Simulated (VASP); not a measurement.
# SbRh3 (P-4m2) in VASP: single point with PBEsol

Aim: the single point of SbRh3 with PBEsol.

All numbers are computed with VASP 6.6.1; they aren't measurements. Logs are shortened: lines on timing, memory, paths and dates and some standing lists are left out, and cuts for length are marked.

## Step 1: The cell of the first run

Symmetry: P-4m2, No. 115, tetragonal system. Conventional cell: a = 4.067 Å, b = 4.067 Å, c = 3.714 Å, α = 90.00°, β = 90.00°, γ = 90.00°. Within 3.5 Å of Sb (site symmetry -4m2) lie 12 Rh at 2.62 to 2.89 Å. Rh (site symmetry 2mm) has 4 Sb at 2.62 to 2.89 Å and 8 Rh at 2.62 to 2.90 Å within 3.5 Å. Within 3.5 Å of Rh (site symmetry -4m2) lie 8 Rh at 2.62 to 2.89 Å and 4 Sb at 2.88 Å.

## Step 2: Single point, PBEsol (strained and its atoms moved)

File INCAR:

```
SYSTEM = SbRh3
  PREC = Accurate
  ENCUT = 520
  EDIFF = 1E-7
  ISMEAR = 0
  SIGMA = 0.1
  LREAL = .FALSE.
  LASPH = .TRUE.
  NELM = 100
  ALGO = Normal
  ISIF = 2
  LWAVE = .FALSE.
  LCHARG = .FALSE.
  GGA = PS
  NBANDS = 33
```

File KPOINTS:

```
regular mesh
0
G
  10 10 10
  0 0 0
```

File POSCAR:

```
SbRh3
1.0
    4.0673403959      0.0000000000      0.0000000000
    0.0000000000      3.7137440321      0.0000000000
    0.0000000000      0.0000000000      4.0673403959
Sb Rh
1 3
Direct
    0.0000000000      0.0000000000      0.0000000000
    0.5000000000      0.4460065627      0.0000000000
    0.5000000000      0.0000000000      0.5000000000
    0.0000000000      0.5539934373      0.5000000000
```

Potentials or basis: VASP PAW PBE potentials, release 64 (Sb, Rh_pv).

The run is started by

```
$ cat potpaw_PBE.64/Sb/POTCAR potpaw_PBE.64/Rh_pv/POTCAR > POTCAR
$ mpirun -np 1 vasp_std > vasp.out
```

OUTCAR:

```text
SYSTEM = SbRh3
   PREC = Accurate
   ENCUT = 520
   EDIFF = 1E-7
   ISMEAR = 0
   LREAL = .FALSE.
   LASPH = .TRUE.
   NELM = 100
   ISIF = 2
   GGA = PS

 ion  position               nearest neighbor table
   1  0.000  0.000  0.000-   2 2.62   4 2.62   4 2.62   2 2.62   3 2.88   3 2.88   3 2.88   3 2.88
                             4 2.89   4 2.89   2 2.89   2 2.89
   2  0.500  0.446  0.000-   1 2.62   3 2.62   3 2.62   1 2.62   3 2.89   3 2.89   1 2.89   1 2.89
                             4 2.90   4 2.90   4 2.90   4 2.90
   3  0.500  0.000  0.500-   2 2.62   4 2.62   2 2.62   4 2.62   1 2.88   1 2.88   1 2.88   1 2.88
                             4 2.89   4 2.89   2 2.89   2 2.89
   4  0.000  0.554  0.500-   1 2.62   3 2.62   1 2.62   3 2.62   3 2.89   1 2.89   1 2.89   3 2.89
                             2 2.90   2 2.90   2 2.90   2 2.90

  LATTYP: Found a simple tetragonal cell.
 ALAT       =     4.0673403959
 C/A-ratio  =     0.9130644772

  Lattice vectors:

 A1 = (  -4.0673403959,   0.0000000000,   0.0000000000)
 A2 = (   0.0000000000,   0.0000000000,   4.0673403959)
 A3 = (   0.0000000000,   3.7137440321,   0.0000000000)

Analysis of symmetry for initial positions (statically):
=====================================================================
 Subroutine PRICEL returns:
 Original cell was already a primitive cell.

 Routine SETGRP: Setting up the symmetry group for a
 simple tetragonal supercell.

 Subroutine GETGRP returns: Found  8 space group operations
 (whereof  8 operations were pure point group operations)
 out of a pool of 16 trial point group operations.

The static configuration has the point symmetry D_2d.

Analysis of symmetry for dynamics (positions and initial velocities):
=====================================================================
 Subroutine PRICEL returns:
 Original cell was already a primitive cell.

 Routine SETGRP: Setting up the symmetry group for a
 simple tetragonal supercell.

 Subroutine GETGRP returns: Found  8 space group operations
 (whereof  8 operations were pure point group operations)
 out of a pool of 16 trial point group operations.

The dynamic configuration has the point symmetry D_2d.

 Subroutine INISYM returns: Found  8 space group operations
 (whereof  8 operations are pure point group operations),
 and found     1 'primitive' translations

----------------------------------------------------------------------------------------

                                     Primitive cell

  volume of cell :      61.4374

  direct lattice vectors                    reciprocal lattice vectors
     4.067340396  0.000000000  0.000000000     0.245860907  0.000000000  0.000000000
     0.000000000  3.713744032  0.000000000     0.000000000  0.269270039  0.000000000
     0.000000000  0.000000000  4.067340396     0.000000000  0.000000000  0.245860907

  length of vectors
     4.067340396  3.713744032  4.067340396     0.245860907  0.269270039  0.245860907

  position of ions in fractional coordinates (direct lattice)
     0.000000000  0.000000000  0.000000000
     0.500000000  0.446006563  0.000000000
     0.500000000  0.000000000  0.500000000
     0.000000000  0.553993437  0.500000000

  ion indices of the primitive-cell ions
   primitive index   ion index
                 1           1
                 2           2
                 3           3
                 4           4

----------------------------------------------------------------------------------------

 KPOINTS: regular mesh

Automatic generation of k-mesh.
 Grid dimensions read from file:
 generate k-points for:   10   10   10

 Generating k-lattice:

  Cartesian coordinates                     Fractional coordinates (reciprocal lattice)
     0.024586091  0.000000000  0.000000000     0.100000000  0.000000000  0.000000000
     0.000000000  0.026927004  0.000000000     0.000000000  0.100000000  0.000000000
     0.000000000  0.000000000  0.024586091     0.000000000  0.000000000  0.100000000

  Length of vectors
     0.024586091  0.026927004  0.024586091

  Shift w.r.t. Gamma in fractional coordinates (k-lattice)
     0.000000000  0.000000000  0.000000000

 Subroutine IBZKPT returns following result:
 ===========================================

 Found    126 irreducible k-points:

 Following reciprocal coordinates:
            Coordinates               Weight
  0.000000  0.000000  0.000000      1.000000
  0.100000  0.000000  0.000000      4.000000
  0.200000  0.000000  0.000000      4.000000
  0.300000  0.000000  0.000000      4.000000
  0.400000  0.000000  0.000000      4.000000
  0.500000  0.000000  0.000000      2.000000
[... 16 lines left out ...]
  0.400000  0.300000  0.000000      8.000000
  0.500000  0.300000  0.000000      4.000000
 [... further k-points ...]
   k-points           NKPTS =    126   k-points in BZ     NKDIM =    126   number of bands    NBANDS=     33
   number of dos      NEDOS =    301   number of ions     NIONS =      4
   total plane-waves  NPLWV =  25200
   dimension x,y,z NGX =    30 NGY =   28 NGZ =   30
   dimension x,y,z NGXF=    60 NGYF=   56 NGZF=   60
   ions per type =               1   3
   NGX,Y,Z   is equivalent  to a cutoff of  12.26, 12.53, 12.26 a.u.
   NGXF,Y,Z  is equivalent  to a cutoff of  24.52, 25.07, 24.52 a.u.
 SYSTEM =  SbRh3
   PREC   = accura    normal or accurate (medium, high low for compatibility)
   ISTART =      0    job   : 0-new  1-cont  2-samecut
   ICHARG =      2    charge: 1-file 2-atom 10-const
   ISPIN  =      1    spin polarized calculation?
   LNONCOLLINEAR =      F non collinear calculations
   LSORBIT =      F    spin-orbit coupling
   LASPH  =      T    aspherical Exc in radial PAW
   ENCUT  =  520.0 eV  38.22 Ry    6.18 a.u.   7.56  6.91  7.56*2*pi/ulx,y,z
   NELM   =    100;   NELMIN=  2; NELMDL= -5     # of ELM steps
   EDIFF  = 0.1E-06   stopping-criterion for ELM
   LREAL  =      F    real-space projection
   EDIFFG = 0.1E-05   stopping-criterion for IOM
   NSW    =      0    number of steps for IOM
   IBRION =     -1    ionic relax: 0-MD 1-quasi-New 2-CG
   NFREE  =      0    steps in history (QN), initial steepest desc. (CG)
   ISIF   =      2    stress and relaxation
   ISYM   =      2    0-nonsym 1-usesym 2-fastsym
   POTIM  = 0.5000    time-step for ionic-motion
   TEBEG  =    0.0;   TEEND  =   0.0 temperature during run
   PSTRESS=    0.0 pullay stress
   NELECT =      50.0000    total number of electrons
   NUPDOWN=      -1.0000    fix difference up-down
   EMIN   =  10.00;   EMAX   =-10.00  energy-range for DOS
   EFERMI =   0.00;   METHOD = LEGACY
   ISMEAR =     0;   SIGMA  =   0.10  broadening in eV -4-tet -1-fermi 0-gaus
   EFERMI_NEDOS =   21; number of points for ismear=-14 and -15
   IALGO  =     38    algorithm
   IMIX   =      4    mixing-type and parameters
     AMIX     =   0.40;   BMIX     =  1.00
     AMIX_MAG =   1.60;   BMIX_MAG =  1.00
  volume/ion in A,a.u.               =      15.36       103.65
  Fermi-wavevector in a.u.,A,eV,Ry     =   1.528459  2.888369 31.785758  2.336187
  Thomas-Fermi vector in A             =   2.636215
   LORBIT       =      0    0 simple, 1 ext, 2 COOP (PROOUT), +10 PAW based schemes
   GGA     = PS    functional components
   LHFCALC =     F    Hartree Fock is set to
   AEXX    =    0.0000 exact exchange contribution
   IVDW    =     0    specifies the selected vdW correction
   LEPSILON=     F    determine dielectric tensor
   LRPA    =     F    only Hartree local field effects (RPA)
 non-spin polarized calculation
 Gauss-broadening in eV      SIGMA  =   0.10
  energy-cutoff  :      520.00
  volume of cell :       61.44
 maximum number of plane-waves:      1676
   NGX = 15   NGY = 13   NGZ = 15

 number of electron      50.0000021 magnetization

 Free energy of the ion-electron system (eV)
  ---------------------------------------------------
  ext. energy  EPLUGINS =         0.00000000
  ---------------------------------------------------
  free energy    TOTEN  =       -29.64978389 eV

  energy without entropy =      -29.63637241  energy(sigma->0) =      -29.64307815

 E-fermi :  11.7199     XC(G=0): -13.3426

 val. band max:       11.7103317639   @ k =   0.4000   0.0000   0.3000
 cond. band min:      11.7207302144   @ k =   0.3000   0.0000   0.1000
 fundamental gap:      0.0103984505
 Fermi energy:        11.7199396764

 k-point     1 :       0.0000    0.0000    0.0000
  band No.  band energies     occupation
      1     -34.6665      2.00000
      2     -34.6665      2.00000
      3     -34.6057      2.00000
      4     -34.4945      2.00000
      5     -34.4945      2.00000
      6     -34.4728      2.00000
[... 25 lines left out ...]
     32      19.7849      0.00000
     33      19.8524      0.00000

 k-point     2 :       0.1000    0.0000    0.0000
  band No.  band energies     occupation
      1     -34.6623      2.00000
      2     -34.6608      2.00000
      3     -34.6021      2.00000
      4     -34.5011      2.00000
      5     -34.4986      2.00000
      6     -34.4674      2.00000
[... 25 lines left out ...]
     32      19.6659      0.00000
     33      20.4081      0.00000

 k-point     3 :       0.2000    0.0000    0.0000
  band No.  band energies     occupation
      1     -34.6502      2.00000
      2     -34.6449      2.00000
      3     -34.5917      2.00000
      4     -34.5135      2.00000
      5     -34.5106      2.00000
      6     -34.4589      2.00000
[... 25 lines left out ...]
     32      19.4241      0.00000
     33      20.7582      0.00000

 k-point     4 :       0.3000    0.0000    0.0000
  band No.  band energies     occupation
      1     -34.6313      2.00000
      2     -34.6230      2.00000
      3     -34.5769      2.00000
      4     -34.5292      2.00000
      5     -34.5259      2.00000
      6     -34.4528      2.00000
[... 673 lines left out ...]
     32      20.0142      0.00000
     33      20.8985      0.00000

 k-point    23 :       0.4000    0.3000    0.0000
  band No.  band energies     occupation
      1     -34.6206      2.00000
      2     -34.5833      2.00000
      3     -34.5753      2.00000
      4     -34.5547      2.00000
      5     -34.5318      2.00000
      6     -34.4823      2.00000
[... 25 lines left out ...]
     32      19.9161      0.00000
     33      21.0974      0.00000

 k-point    24 :       0.5000    0.3000    0.0000
  band No.  band energies     occupation
      1     -34.6123      2.00000
      2     -34.5847      2.00000
      3     -34.5698      2.00000
      4     -34.5590      2.00000
      5     -34.5447      2.00000
      6     -34.4857      2.00000
[... 25 lines left out ...]
     32      19.9156      0.00000
     33      21.2757      0.00000

 [... further k-points ...]

------------------------ aborting loop because EDIFF is reached ----------------------------------------

  FORCE on cell =-STRESS in cart. coord.  units (eV):
  Direction    XX          YY          ZZ          XY          YZ          ZX
  --------------------------------------------------------------------------------------
  -------------------------------------------------------------------------------------
  Total       -2.0714661      1.5488479     -2.0714661      0.0000000      0.0000000      0.0000000
  in kB      -54.0201038     40.3911607    -54.0201038      0.0000000      0.0000000      0.0000000
  external PRESSURE =     -22.5496823 kB  Pullay stress =       0.0000000 kB

 VOLUME and BASIS-vectors are now :
 -----------------------------------------------------------------------------
  energy-cutoff  :      520.00
  volume of cell :       61.44
      direct lattice vectors                 reciprocal lattice vectors
     4.067340396  0.000000000  0.000000000     0.245860907  0.000000000  0.000000000
     0.000000000  3.713744032  0.000000000     0.000000000  0.269270039  0.000000000
     0.000000000  0.000000000  4.067340396     0.000000000  0.000000000  0.245860907

 POSITION                                       TOTAL-FORCE (eV/Angst)
 -----------------------------------------------------------------------------------
      0.00000      0.00000      0.00000         0.000000      0.000000      0.000000
      2.03367      1.65635      0.00000        -0.000000      1.169386     -0.000000
      2.03367      0.00000      2.03367        -0.000000      0.000000      0.000000
      0.00000      2.05739      2.03367        -0.000000     -1.169386     -0.000000
 -----------------------------------------------------------------------------------
    total drift:                                0.000000     -0.000000      0.000000

  FREE ENERGIE OF THE ION-ELECTRON SYSTEM (eV)
  ---------------------------------------------------
  free  energy   TOTEN  =       -29.6497838864 eV

  energy  without entropy=      -29.6363724070  energy(sigma->0) =      -29.64307815
```

It took 3.7 min on 1 thread of Intel Xeon Platinum 8488C (Sapphire Rapids), shared host; peak memory 0.32 GiB.

Results:

```
Free energy            : -29.6498 eV
Pressure               : -2.3 GPa
Largest force          : 1.169 eV/Å
Band gap on the k mesh : zero (bands 25 and 26 overlap by 1.18 eV)
```

Forces in eV/Å, atoms in the order of the input:
```
Sb   0.000  0.000  0.000
Rh   0.000  1.169  0.000
Rh   0.000  0.000  0.000
Rh   0.000 -1.169  0.000
```

Caveat: the cell differs from its parent crystal (strained and its atoms moved); the PAW data sets were made with another functional, which shifts forces and pressure a little; spin-orbit coupling is left out, which moves the levels of the heavy elements.
